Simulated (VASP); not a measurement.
# What spin-orbit coupling changes in Te2Au, part 4 of 4

Aim: run bands, DOS and a relaxation of Te2Au twice, without and with spin-orbit coupling. All runs use PBEsol. Left out of this account: 1 further run (fields: a reference on another mesh). The start is a cell from a database of measured crystal structures.

VASP 6.6.1, plane waves and PAW; the level of theory is named at each step.

Still holding for the runs below: This run has no spin polarisation. Its electron count is odd, so without a moment it is a metal by construction. The k-mesh is coarse for a metal.

So far. Step 5 (Density of states (PBEsol + SOC)): The DOS at the Fermi level goes from 1.58 to 1.59 states/eV/cell, a number that is sensitive to the mesh. The run took 2.9 times the core time, with 34 spinor bands against 24. Of the states within 0.3 eV of the Fermi level, the largest shares in the PAW spheres are Te p 39 % and Au d 15 %. The rest lies in smaller channels or between the spheres. Step 6 (Full relaxation (PBEsol)): It ends with a largest force of 0.008 eV/Å and a pressure of -0.01 GPa.

### Step 7. Full relaxation (PBEsol + SOC)

This step: PBEsol, spin-orbit coupling; plane waves and PAW (Te, Au) (VASP 6.6.1).

The same relaxation with spinors and spin-orbit coupling.

INCAR reads:

```
SYSTEM = Te2Au
PREC = Accurate
ENCUT = 400
EDIFF = 1E-06
NELM = 100
ISMEAR = -1
SIGMA = 0.05
LREAL = .FALSE.
ALGO = Normal
GGA = PS
LNONCOLLINEAR = .TRUE.
MAGMOM = 0 0 0 0 0 0 0 0 0
NBANDS = 34
GGA_COMPAT = .FALSE.
LASPH = .TRUE.
LSORBIT = .TRUE.
LMAXMIX = 4
LORBIT = 11
LWAVE = .FALSE.
LCHARG = .FALSE.
KPAR = 4
IBRION = 2
NSW = 60
ISIF = 3
EDIFFG = -0.01
```

POSCAR reads:

```
Te2Au
1.0
    3.5973500000     -2.2073000000      0.0000000000
    3.5973500000      2.2073000000      0.0000000000
   -0.0033627501      0.0000000000      5.0702988849
Te Au
2 1
Direct
    0.6893500000      0.6893500000      0.2883300000
    0.3106500000      0.3106500000      0.7116700000
    0.0000000000      0.0000000000      0.0000000000
```

KPOINTS reads:

```
Automatic mesh
0
Gamma
7 7 5
0 0 0
```

PAW data sets: Te and Au (PBE family, release 64).

Launch:

```
mpirun -np 4 vasp_ncl
```

The program printed:

```text
[... set-up lines as in an earlier step ...]
 entering main loop
       N       E                     dE             d eps       ncg     rms          rms(c)
[... 13 cycles as in an earlier step ...]
   1 F= -.11703362E+02 E0= -.11697413E+02  d E =-.117034E+02  mag=    -0.0000    -0.0000    -0.0000
 curvature:   0.00 expect dE= 0.000E+00 dE for cont linesearch  0.000E+00
 trial: gam= 0.00000 g(F)=  0.126E-02 g(S)=  0.106E+00 ort = 0.000E+00 (trialstep = 0.100E+01)
 search vector abs. value=  0.107E+00
 bond charge predicted
       N       E                     dE             d eps       ncg     rms          rms(c)
DAV:   1    -0.125345854097E+02   -0.83122E+00   -0.14693E+01  5060   0.330E+01    0.618E+00
DAV:   2    -0.118438845256E+02    0.69070E+00   -0.27973E+00  5110   0.190E+01    0.356E+00
DAV:   3    -0.117746844523E+02    0.69200E-01   -0.15751E-01  5192   0.407E+00    0.168E+00
DAV:   4    -0.117553631298E+02    0.19321E-01   -0.42087E-02  5284   0.129E+00    0.799E-01
DAV:   5    -0.117485769589E+02    0.67862E-02   -0.14279E-02  5450   0.741E-01    0.560E-01
DAV:   6    -0.117484723958E+02    0.10456E-03   -0.12234E-03  5806   0.205E-01    0.592E-01
DAV:   7    -0.117485900844E+02   -0.11769E-03   -0.16997E-04  5608   0.106E-01    0.278E-01
DAV:   8    -0.117485707488E+02    0.19336E-04   -0.59579E-05  5140   0.977E-02    0.627E-02
DAV:   9    -0.117485657716E+02    0.49772E-05   -0.42066E-05  5414   0.531E-02    0.252E-02
DAV:  10    -0.117485661475E+02   -0.37585E-06   -0.39807E-06  5354   0.133E-02
   2 F= -.11748566E+02 E0= -.11742415E+02  d E =-.452046E-01  mag=    -0.0000     0.0000    -0.0000
[... from here on, the cycles between the ionic steps are left out ...]
   3 F= -.11750570E+02 E0= -.11744486E+02  d E =-.472085E-01  mag=     0.0000     0.0000    -0.0000
   4 F= -.11767937E+02 E0= -.11761927E+02  d E =-.173674E-01  mag=     0.0000    -0.0000     0.0000
   5 F= -.11768882E+02 E0= -.11763149E+02  d E =-.183123E-01  mag=     0.0000    -0.0000     0.0000
   6 F= -.11784624E+02 E0= -.11779928E+02  d E =-.157418E-01  mag=    -0.0000     0.0000     0.0000
   7 F= -.11792679E+02 E0= -.11788237E+02  d E =-.237970E-01  mag=     0.0000     0.0000    -0.0000
   8 F= -.11798146E+02 E0= -.11794643E+02  d E =-.546684E-02  mag=    -0.0000     0.0000     0.0000
   9 F= -.11798242E+02 E0= -.11794674E+02  d E =-.556227E-02  mag=    -0.0000     0.0000     0.0000
  10 F= -.11799977E+02 E0= -.11796169E+02  d E =-.173518E-02  mag=     0.0000    -0.0000     0.0000
  11 F= -.11799978E+02 E0= -.11796158E+02  d E =-.173658E-02  mag=     0.0000     0.0000    -0.0000
  12 F= -.11801626E+02 E0= -.11797463E+02  d E =-.164740E-02  mag=     0.0000    -0.0000    -0.0000
  13 F= -.11802396E+02 E0= -.11797741E+02  d E =-.241747E-02  mag=     0.0000    -0.0000     0.0000
  14 F= -.11802401E+02 E0= -.11797695E+02  d E =-.242334E-02  mag=    -0.0000     0.0000    -0.0000
  15 F= -.11802911E+02 E0= -.11798015E+02  d E =-.509935E-03  mag=    -0.0000    -0.0000    -0.0000
  16 F= -.11803640E+02 E0= -.11798123E+02  d E =-.123841E-02  mag=     0.0000    -0.0000     0.0000
  17 F= -.11803655E+02 E0= -.11798048E+02  d E =-.125310E-02  mag=     0.0000     0.0000    -0.0000
  18 F= -.11803655E+02 E0= -.11798016E+02  d E =-.125342E-02  mag=     0.0000    -0.0000     0.0000
  19 F= -.11803705E+02 E0= -.11798009E+02  d E =-.504533E-04  mag=     0.0000     0.0000    -0.0000
  20 F= -.11803706E+02 E0= -.11798010E+02  d E =-.506354E-04  mag=    -0.0000    -0.0000     0.0000
 curvature:  -1.58 expect dE=-0.109E-03 dE for cont linesearch -0.324E-07
 trial: gam= 1.26440 g(F)=  0.223E-04 g(S)=  0.466E-04 ort =-0.140E-05 (trialstep = 0.794E+00)
 search vector abs. value=  0.219E-03
 bond charge predicted
       N       E                     dE             d eps       ncg     rms          rms(c)
DAV:   1    -0.118037625022E+02   -0.56984E-04   -0.29418E-03  4974   0.346E-01    0.425E-02
DAV:   2    -0.118037411204E+02    0.21382E-04   -0.19702E-04  5556   0.139E-01    0.312E-02
DAV:   3    -0.118037391435E+02    0.19768E-05   -0.11325E-05  5310   0.286E-02    0.186E-02
DAV:   4    -0.118037379571E+02    0.11864E-05   -0.12368E-06  4160   0.741E-03    0.107E-02
DAV:   5    -0.118037371398E+02    0.81729E-06   -0.94646E-07  2830   0.640E-03
  21 F= -.11803737E+02 E0= -.11797984E+02  d E =-.316356E-04  mag=     0.0000     0.0000    -0.0000
 trial-energy change:   -0.000032  1 .order   -0.000033   -0.000053   -0.000012
 step:   1.0376(harm=  1.0376)  dis= 0.00191  next Energy=   -11.803740 (dE=-0.348E-04)
 reached required accuracy - stopping structural energy minimisation
```

Elapsed: 17 min, on 4 MPI ranks of AMD EPYC 7R43, shared host; peak memory 1.7 GiB; 68 min of CPU time.

Parts of OUTCAR (step 7):

```text
   NELECT =      23.0000    total number of electrons

 E-fermi :   7.9009

 k-point     1 :       0.0000    0.0000    0.0000
  band No.  band energies     occupation
    ...
     18       6.9427      1.00000
     19       7.4572      0.99986
     20       7.4572      0.99986
     21       7.7953      0.89216
     22       7.7953      0.89216
     23       7.9040      0.48451
     24       7.9040      0.48451
     25       9.1032      0.00000
     26       9.1032      0.00000
     27      10.9189      0.00000
    ...

  Total        0.0171832      0.0007834     -0.0047507      0.0000000      0.0000000     -0.0044574
  in kB        0.3618608      0.0164974     -0.1000458      0.0000000      0.0000000     -0.0938675
  external PRESSURE =       0.0927708 kB  Pullay stress =       0.0000000 kB

 POSITION                                       TOTAL-FORCE (eV/Angst)
 -----------------------------------------------------------------------------------
      4.83061      0.00000      1.49616        -0.002885      0.000000      0.002666
      2.36522      0.00000      3.64662         0.002885      0.000000     -0.002666
      0.00000     -0.00000      0.00000        -0.000000      0.000000      0.000000
 -----------------------------------------------------------------------------------
    total drift:                                0.000000     -0.000000     -0.000000

  FREE ENERGIE OF THE ION-ELECTRON SYSTEM (eV)
  ---------------------------------------------------
  free  energy   TOTEN  =       -11.8037371398 eV

  energy  without entropy=      -11.7922312836  energy(sigma->0) =      -11.79798421

 Spin-Orbit-Coupling matrix elements
 Ion:    1  E_soc:     -0.2202031
 Ion:    2  E_soc:     -0.2202031
 Ion:    3  E_soc:     -0.5865453

 magnetization (y)
# of ion       s       p       d       tot
------------------------------------------
    1        0.000   0.000  -0.000   0.000
    2        0.000   0.000  -0.000   0.000
    3        0.000   0.000   0.000   0.000
--------------------------------------------------
tot          0.000   0.000   0.000   0.000

[... 10 parts as in an earlier step ...]

[... 10 further parts left out ...]
```

CONTCAR:

```
Te2Au
   1.00000000000000
     3.5896583757744889   -2.0713177881575069    0.0132889434616551
     3.5896583757744889    2.0713177881575069    0.0132889434616551
     0.0165134745840638    0.0000000000000000    5.1162007555795865
  Te              Au
     2     1
Direct
     0.6721858570938715    0.6721858570938715    0.2889441098132956
     0.3278141429061284    0.3278141429061284    0.7110558901867046
     0.0000000000000000    0.0000000000000000    0.0000000000000000
```

Step by step:

```
step  energy less that of the first step (eV)  largest force (eV/Å)  pressure (GPa)  volume (Å³)
   1                                   0.0000                0.1143           -2.44        80.52
   2                                  -0.0452                0.3349            1.61        75.82
   3                                  -0.0472                0.2964            0.87        76.56
   4                                  -0.0646                0.2361            0.05        76.76
   5                                  -0.0655                0.2301           -0.12        76.81
   6                                  -0.0813                0.1661           -0.20        76.71
   7                                  -0.0893                0.0883           -0.19        76.56
   8                                  -0.0948                0.1275            0.33        76.13
   9                                  -0.0949                0.1214            0.26        76.18
  10                                  -0.0966                0.0750           -0.34        76.63
  11                                  -0.0966                0.0740           -0.37        76.65
  12                                  -0.0983                0.0614           -0.19        76.38
  13                                  -0.0990                0.0581            0.06        76.05
  14                                  -0.0990                0.0583            0.06        76.02
  15                                  -0.0996                0.0425            0.05        76.05
  16                                  -0.1003                0.0141           -0.03        76.14
  17                                  -0.1003                0.0177           -0.03        76.16
  18                                  -0.1003                0.0193           -0.04        76.16
  19                                  -0.1003                0.0150            0.06        76.05
  20                                  -0.1003                0.0152            0.06        76.05
  21                                  -0.1004                0.0039            0.01        76.08
```

```
     cell as run  before  after  change
           a (Å)   4.221  4.144  -1.8 %
           b (Å)   4.221  4.144  -1.8 %
           c (Å)   5.070  5.116  +0.9 %
           α (°)   90.03  89.66  -0.4 %
           β (°)   90.03  89.66  -0.4 %
           γ (°)   63.07  59.97  -4.9 %
volume (Å³/atom)   26.84  25.36  -5.5 %
```

The atoms that moved most (Å, as changes of fractional coordinates times the final cell):

```
atom      dx     dy      dz  length
 Te1  -0.123  0.000   0.003   0.123
 Te2   0.123  0.000  -0.003   0.123
```

Final coordinates:

```
Te Au
1.0
     3.58966   -2.07132    0.01329
     3.58966    2.07132    0.01329
     0.01651    0.00000    5.11620
Te Au
2 1
Direct
  0.67219 0.67219 0.28894
  0.32781 0.32781 0.71106
  0.00000 0.00000 0.00000
```

Numbers from this step:

```
bands                           : 34
free energy (TOTEN)             : -11.80 eV
energy at zero smearing         : -11.80 eV
Fermi energy                    : 7.901 eV
pressure                        : 0.009277 GPa
SCF cycles over all ionic steps : 130
```

On-site spin-orbit energy by atom:

```
atom  on-site spin-orbit energy (eV)
 Te1                          -0.220
 Te2                          -0.220
 Au3                          -0.587
```

The cell ends at 25.36 Å³/atom, under 0.05 % from the run without the coupling. The run took 3.6 times the core time, with 34 spinor bands against 17.

The cell shrank by 5.5 % in volume. From the first step to the last the energy fell by 0.100 eV, and the largest move was 0.12 Å (Te1 and 1 other atom alike).

### Step 8. Side by side

```
                               quantity  without  with spin-orbit coupling
                               gap (eV)     none                      none
                    core minutes, bands      6.3                        17
DOS at the Fermi level (states/eV/cell)     1.58                      1.59
                      core minutes, DOS      3.1                       8.9
               relaxed volume (Å³/atom)    25.36                     25.36
               core minutes, relaxation       19                        69
```

### Step 9. What came out

* gap (eV), without → with: none → none
* DOS at the Fermi level (states/eV/cell), without → with: 1.58 → 1.59
* relaxed volume (Å³/atom), without → with: 25.36 → 25.36

What this shows: Te2Au has no gap with or without spin-orbit coupling. The relaxed volume moves by under 0.05 %. The spinor runs cost 2.8 to 3.6 times as much, on a shared host. The k-sampling is coarse for a metal, so the Fermi level, pressures and the shape of the cell carry errors. With an odd electron count and no spin the cell is a metal by construction.

[Lines on the potential files, build, host, timing and source positions are cut from VASP's logs without a mark.]

[Logs are printed without paths, hosts, clocks, repeated set-up lines and the standing remarks that a program may print on its own settings, such as how far it seeks lower states.]

[Hosts, paths, dates, database ids (printed as entryN), source tags and the programs' standing remarks are cut or masked in the printed files.]

[A measured line is paired with the nearest computed mode of its activity, which favours agreement.]

[In band tables of VASP the shares of atoms and orbitals are scaled to a sum of 1 inside the atoms' spheres.]
